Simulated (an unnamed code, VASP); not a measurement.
# Cross-check of ZnGeP2 between VASP and the unnamed code

One calculation is typed for both programs; each brings its own data sets. How far apart do they land? The cell is taken from a series of runs on this material, whose earlier steps may have relaxed, scaled, displaced or heated it; both programs get it as it stands.

Program: the unnamed code. Level of theory: plane waves, with VASP 6.6.1 beside it; LDA. Results are calculated unless marked as measured.

### Step 1. Starting point

It takes space group P-4m2 (No. 115, tetragonal). Conventional cell: a = 3.769 Å, b = 3.769 Å, c = 5.395 Å, α = 90.00°, β = 90.00°, γ = 90.00°. Zn has 4 P at 2.30 Å nearest. Nearest to Ge lie 4 P at 2.34 Å. Nearest to P lie 2 Zn at 2.30 Å and 2 Ge at 2.34 Å. Farther neighbours are not listed.

Structure file:

```xyz
4
Lattice="3.7693 0.0000 0.0000 0.0000 3.7693 0.0000 0.0000 0.0000 5.3947" Properties=species:S:1:pos:R:3 pbc="T T T"
Zn    0.0000    0.0000    0.0000
Ge    1.8847    1.8847    2.6974
P     0.0000    1.8847    1.3146
P     1.8847    0.0000    4.0801
```

### Step 2. VASP: relaxation of cell and atoms, LDA

The relaxed volume is the usual yardstick between codes: in a stiff, nearly cubic crystal its relative difference is about their pressure difference at one cell divided by the bulk modulus.

Lines of VASP's logs that name or quote its potential files are left out.

File INCAR:

```
SYSTEM = ZnGeP2
PREC = Accurate
ENCUT = 500
EDIFF = 1E-07
NELM = 120
ISMEAR = 0
SIGMA = 0.01
LREAL = .FALSE.
ALGO = Normal
GGA = CA
NBANDS = 24
LORBIT = 11
LWAVE = .FALSE.
LCHARG = .FALSE.
ISIF = 3
IBRION = 2
NSW = 80
EDIFFG = -0.005
LASPH = .TRUE.
GGA_COMPAT = .FALSE.
NELMIN = 4
EFERMI = MIDGAP
```

File POSCAR:

```
ZnGeP2
1.0
    3.7693400000      0.0000000000      0.0000000000
    0.0000000000      3.7693400000      0.0000000000
    0.0000000000      0.0000000000      5.3947000000
Zn Ge P
1 1 2
Direct
    0.0000000000      0.0000000000      0.0000000000
    0.5000000000      0.5000000000      0.5000000000
    0.0000000000      0.5000000000      0.2436769422
    0.5000000000      0.0000000000      0.7563230578
```

File KPOINTS:

```
Automatic mesh
0
Gamma
10 10 8
0 0 0
```

PAW data sets: Zn, Ge_d and P (LDA family, release 64).

On the command line:

```console
> mpirun -np 1 vasp_std
```

Numbers of over 12 decimals in the logs are rounded to 6 here.

Log:

```text
[banner, memory and clock lines left out]
running    1 mpi-ranks, on    1 nodes
 distrk:  each k-point on    1 cores,    1 groups
 distr:  one band on    1 cores,    1 groups

 POSCAR found type information on POSCAR ZnGeP
 POSCAR found :  3 types and       4 ions
 LDA part: xc-table for (Slater(with rela. corr.)+CA(PZ))
 , standard interpolation
 POSCAR, INCAR and KPOINTS ok, starting setup
 FFT: planning ... GRIDC
 FFT: planning ... GRID_SOFT
 FFT: planning ... GRID
 WAVECAR not read
 entering main loop
       N       E                     dE             d eps       ncg     rms          rms(c)
DAV:   1     0.246332702945E+03    0.24633E+03   -0.17558E+04  5760   0.268E+03
DAV:   2     0.131977639646E+02   -0.23313E+03   -0.22614E+03  5168   0.578E+02
DAV:   3    -0.194181658262E+02   -0.32616E+02   -0.32427E+02  6280   0.144E+02
DAV:   4    -0.205804838146E+02   -0.11623E+01   -0.11618E+01  5880   0.292E+01
DAV:   5    -0.206066314390E+02   -0.26148E-01   -0.26146E-01  6408   0.471E+00    0.817E+00
DAV:   6    -0.199654103870E+02    0.64122E+00   -0.17137E+00  6968   0.337E+01    0.567E+00
DAV:   7    -0.198946777402E+02    0.70733E-01   -0.87316E-01  6088   0.891E+00    0.238E+00
DAV:   8    -0.198813871078E+02    0.13291E-01   -0.57758E-02  6376   0.275E+00    0.739E-01
DAV:   9    -0.198795225868E+02    0.18645E-02   -0.10122E-02  6376   0.742E-01    0.121E-01
DAV:  10    -0.198795137599E+02    0.88269E-05   -0.10294E-03  6768   0.345E-01    0.714E-02
DAV:  11    -0.198795245316E+02   -0.10772E-04   -0.78224E-05  6184   0.114E-01    0.438E-02
DAV:  12    -0.198795300673E+02   -0.55357E-05   -0.14738E-05  6728   0.507E-02    0.882E-03
DAV:  13    -0.198795295227E+02    0.54457E-06   -0.22453E-06  6304   0.244E-02    0.303E-03
DAV:  14    -0.198795295419E+02   -0.19210E-07   -0.51041E-07  6160   0.428E-03
   1 F= -.19879530E+02 E0= -.19879530E+02  d E =-.198795E+02
[...]
2 F= -.19879603E+02 E0= -.19879603E+02  d E =-.731172E-04
[...]
3 F= -.19879603E+02 E0= -.19879603E+02  d E =-.738380E-04
[...]
4 F= -.19879603E+02 E0= -.19879603E+02  d E =-.737330E-04
[...]
5 F= -.19879608E+02 E0= -.19879608E+02  d E =-.446162E-05
[...]
6 F= -.19879610E+02 E0= -.19879610E+02  d E =-.651159E-05
[...]
7 F= -.19879609E+02 E0= -.19879609E+02  d E =-.598388E-05
 curvature:  -0.11 expect dE=-0.184E-05 dE for cont linesearch -0.593E-06
 ZBRENT: bisectioning
 opt :   0.6975  next Energy=   -19.879611 (dE=-0.749E-05)
 bond charge predicted
       N       E                     dE             d eps       ncg     rms          rms(c)
DAV:   1    -0.198796128808E+02   -0.36010E-05   -0.44154E-05  6440   0.125E-01    0.120E-02
DAV:   2    -0.198796103827E+02    0.24981E-05   -0.89245E-06  6056   0.716E-02    0.506E-03
DAV:   3    -0.198796099061E+02    0.47653E-06   -0.64095E-07  6616   0.137E-02    0.241E-03
DAV:   4    -0.198796097519E+02    0.15423E-06   -0.16890E-07  3112   0.502E-03    0.591E-04
DAV:   5    -0.198796097494E+02    0.25102E-08   -0.52019E-08  2568   0.268E-03
   8 F= -.19879610E+02 E0= -.19879610E+02  d E =-.647451E-05
 curvature:  -0.28 expect dE=-0.124E-05 dE for cont linesearch -0.469E-08
 trial: gam= 0.19854 g(F)=  0.178E-05 g(S)=  0.268E-05 ort =-0.659E-06 (trialstep = 0.931E+00)
 search vector abs. value=  0.521E-05
 reached required accuracy - stopping structural energy minimisation
```

From OUTCAR (step 2):

```text
ion  position               nearest neighbor table
   1  0.000  0.000  0.000-   3 2.30   4 2.30   3 2.30   4 2.30
   2  0.500  0.500  0.500-   3 2.34   4 2.34   4 2.34   3 2.34
   3  0.000  0.500  0.244-   1 2.30   1 2.30   2 2.34   2 2.34
   4  0.500  0.000  0.756-   1 2.30   1 2.30   2 2.34   2 2.34

  LATTYP: Found a simple tetragonal cell.
 ALAT       =     3.7693400000
 C/A-ratio  =     1.4312054630

 Subroutine GETGRP returns: Found  8 space group operations
 (whereof  8 operations were pure point group operations)

The static configuration has the point symmetry D_2d.

 Found    105 irreducible k-points:

   k-points           NKPTS =    105   k-points in BZ     NKDIM =    105   number of bands    NBANDS=     24

   dimension x,y,z NGX =    28 NGY =   28 NGZ =   40
   dimension x,y,z NGXF=    56 NGYF=   56 NGZF=   80

   ENCUT  =  500.0 eV  36.75 Ry    6.06 a.u.   6.87  6.87  9.84*2*pi/ulx,y,z

   NELECT =      36.0000    total number of electrons

 k-points in reciprocal lattice and weights: Automatic mesh
   0.00000000  0.00000000  0.00000000       0.001
   0.10000000  0.00000000  0.00000000       0.005
   0.20000000  0.00000000  0.00000000       0.005
   0.30000000  0.00000000  0.00000000       0.005
   0.40000000  0.00000000  0.00000000       0.005
   0.50000000  0.00000000  0.00000000       0.003
   0.10000000  0.10000000  0.00000000       0.005
   0.20000000  0.10000000  0.00000000       0.010
   0.30000000  0.10000000  0.00000000       0.010
[...]
0.50000000  0.40000000  0.50000000       0.005
   0.50000000  0.50000000  0.50000000       0.001

 average (electrostatic) potential at core
       1 -35.7170       2 -75.8124       3 -84.8549       4 -84.8549

 E-fermi :   4.8363

 k-point     1 :       0.0000    0.0000    0.0000
  band No.  band energies     occupation
    ...
     14       1.3005      2.00000
     15       1.3005      2.00000
     16       4.5591      2.00000
     17       4.7687      2.00000
     18       4.7687      2.00000
     19       5.0920      0.00000
     20       5.5368      0.00000
     21       7.5174      0.00000
     22       7.9646      0.00000
     23       7.9646      0.00000
    ...

 k-point     2 :       0.1000    0.0000    0.0000
  band No.  band energies     occupation
    ...
     14       0.8632      2.00000
     15       1.3718      2.00000
     16       3.9211      2.00000
     17       4.2586      2.00000
     18       4.7354      2.00000
     19       5.4203      0.00000
     20       6.1723      0.00000
     21       7.8461      0.00000
     22       8.0365      0.00000
     23       8.0469      0.00000
    ...

 k-point     3 :       0.2000    0.0000    0.0000
  band No.  band energies     occupation
    ...
     14       0.1855      2.00000
     15       1.5740      2.00000
     16       2.6672      2.00000
     17       3.4750      2.00000
     18       4.6252      2.00000
     19       5.6283      0.00000
     20       7.6103      0.00000
     21       8.2386      0.00000
     22       8.2418      0.00000
     23       8.4246      0.00000
    ...

  Total        0.0029284      0.0029284      0.0143155      0.0000000      0.0000000      0.0000000
  in kB        0.0611425      0.0611425      0.2988915      0.0000000      0.0000000      0.0000000
  external PRESSURE =       0.1403922 kB  Pullay stress =       0.0000000 kB

  energy-cutoff  :      500.00
  volume of cell :       76.74
      direct lattice vectors                 reciprocal lattice vectors
     3.770681288  0.000000000 -0.000000000     0.265204064  0.000000000  0.000000000
     0.000000000  3.770681288  0.000000000     0.000000000  0.265204064  0.000000000
     0.000000000  0.000000000  5.397149238     0.000000000  0.000000000  0.185283000

 POSITION                                       TOTAL-FORCE (eV/Angst)
 -----------------------------------------------------------------------------------
      0.00000      3.77068      0.00000         0.000000      0.000000      0.000000
      1.88534      1.88534      2.69857         0.000000     -0.000000      0.000000
      0.00000      1.88534      1.31659         0.000000      0.000000      0.004292
      1.88534      0.00000      4.08056         0.000000      0.000000     -0.004292
 -----------------------------------------------------------------------------------
    total drift:                                0.000000      0.000000      0.000000

  FREE ENERGIE OF THE ION-ELECTRON SYSTEM (eV)
  ---------------------------------------------------
  free  energy   TOTEN  =       -19.8796097494 eV

  energy  without entropy=      -19.8796097494  energy(sigma->0) =      -19.87960975

 reached required accuracy - stopping structural energy minimisation

 total charge
# of ion       s       p       d       tot
------------------------------------------
    1        0.617   0.651   9.748  11.016
    2        1.114   1.239  10.082  12.434
    3        1.033   1.504   0.000   2.536
    4        1.033   1.504   0.000   2.536
--------------------------------------------------
tot          3.795   4.898  19.830  28.523

[... 3 further parts left out ...]
```

CONTCAR:

```
ZnGeP2
   1.00000000000000
     3.7706812876692277    0.0000000000000000   -0.0000000000000000
     0.0000000000000000    3.7706812876692277    0.0000000000000000
     0.0000000000000000    0.0000000000000000    5.3971492381916466
  Zn              Ge              P
     1     1     2
Direct
     0.0000000000000000    1.0000000000000000    0.0000000000000000
     0.5000000000000000    0.5000000000000000    0.5000000000000000
     0.0000000000000000    0.5000000000000000    0.2439422027468924
     0.5000000000000000    0.0000000000000000    0.7560577972531075
```

(Part 1 of 2 ends here.)

[Lines on the potential files, build, host, timing and source positions are cut from VASP's logs without a mark.]

[Logs are printed without paths, hosts, clocks, repeated set-up lines and the standing remarks that a program may print on its own settings, such as how far it seeks lower states.]

[Hosts, paths, dates, database ids (printed as entryN), source tags and the programs' standing remarks are cut or masked in the printed files.]

[VASP runs that did not converge can be left out without a line of their own.]
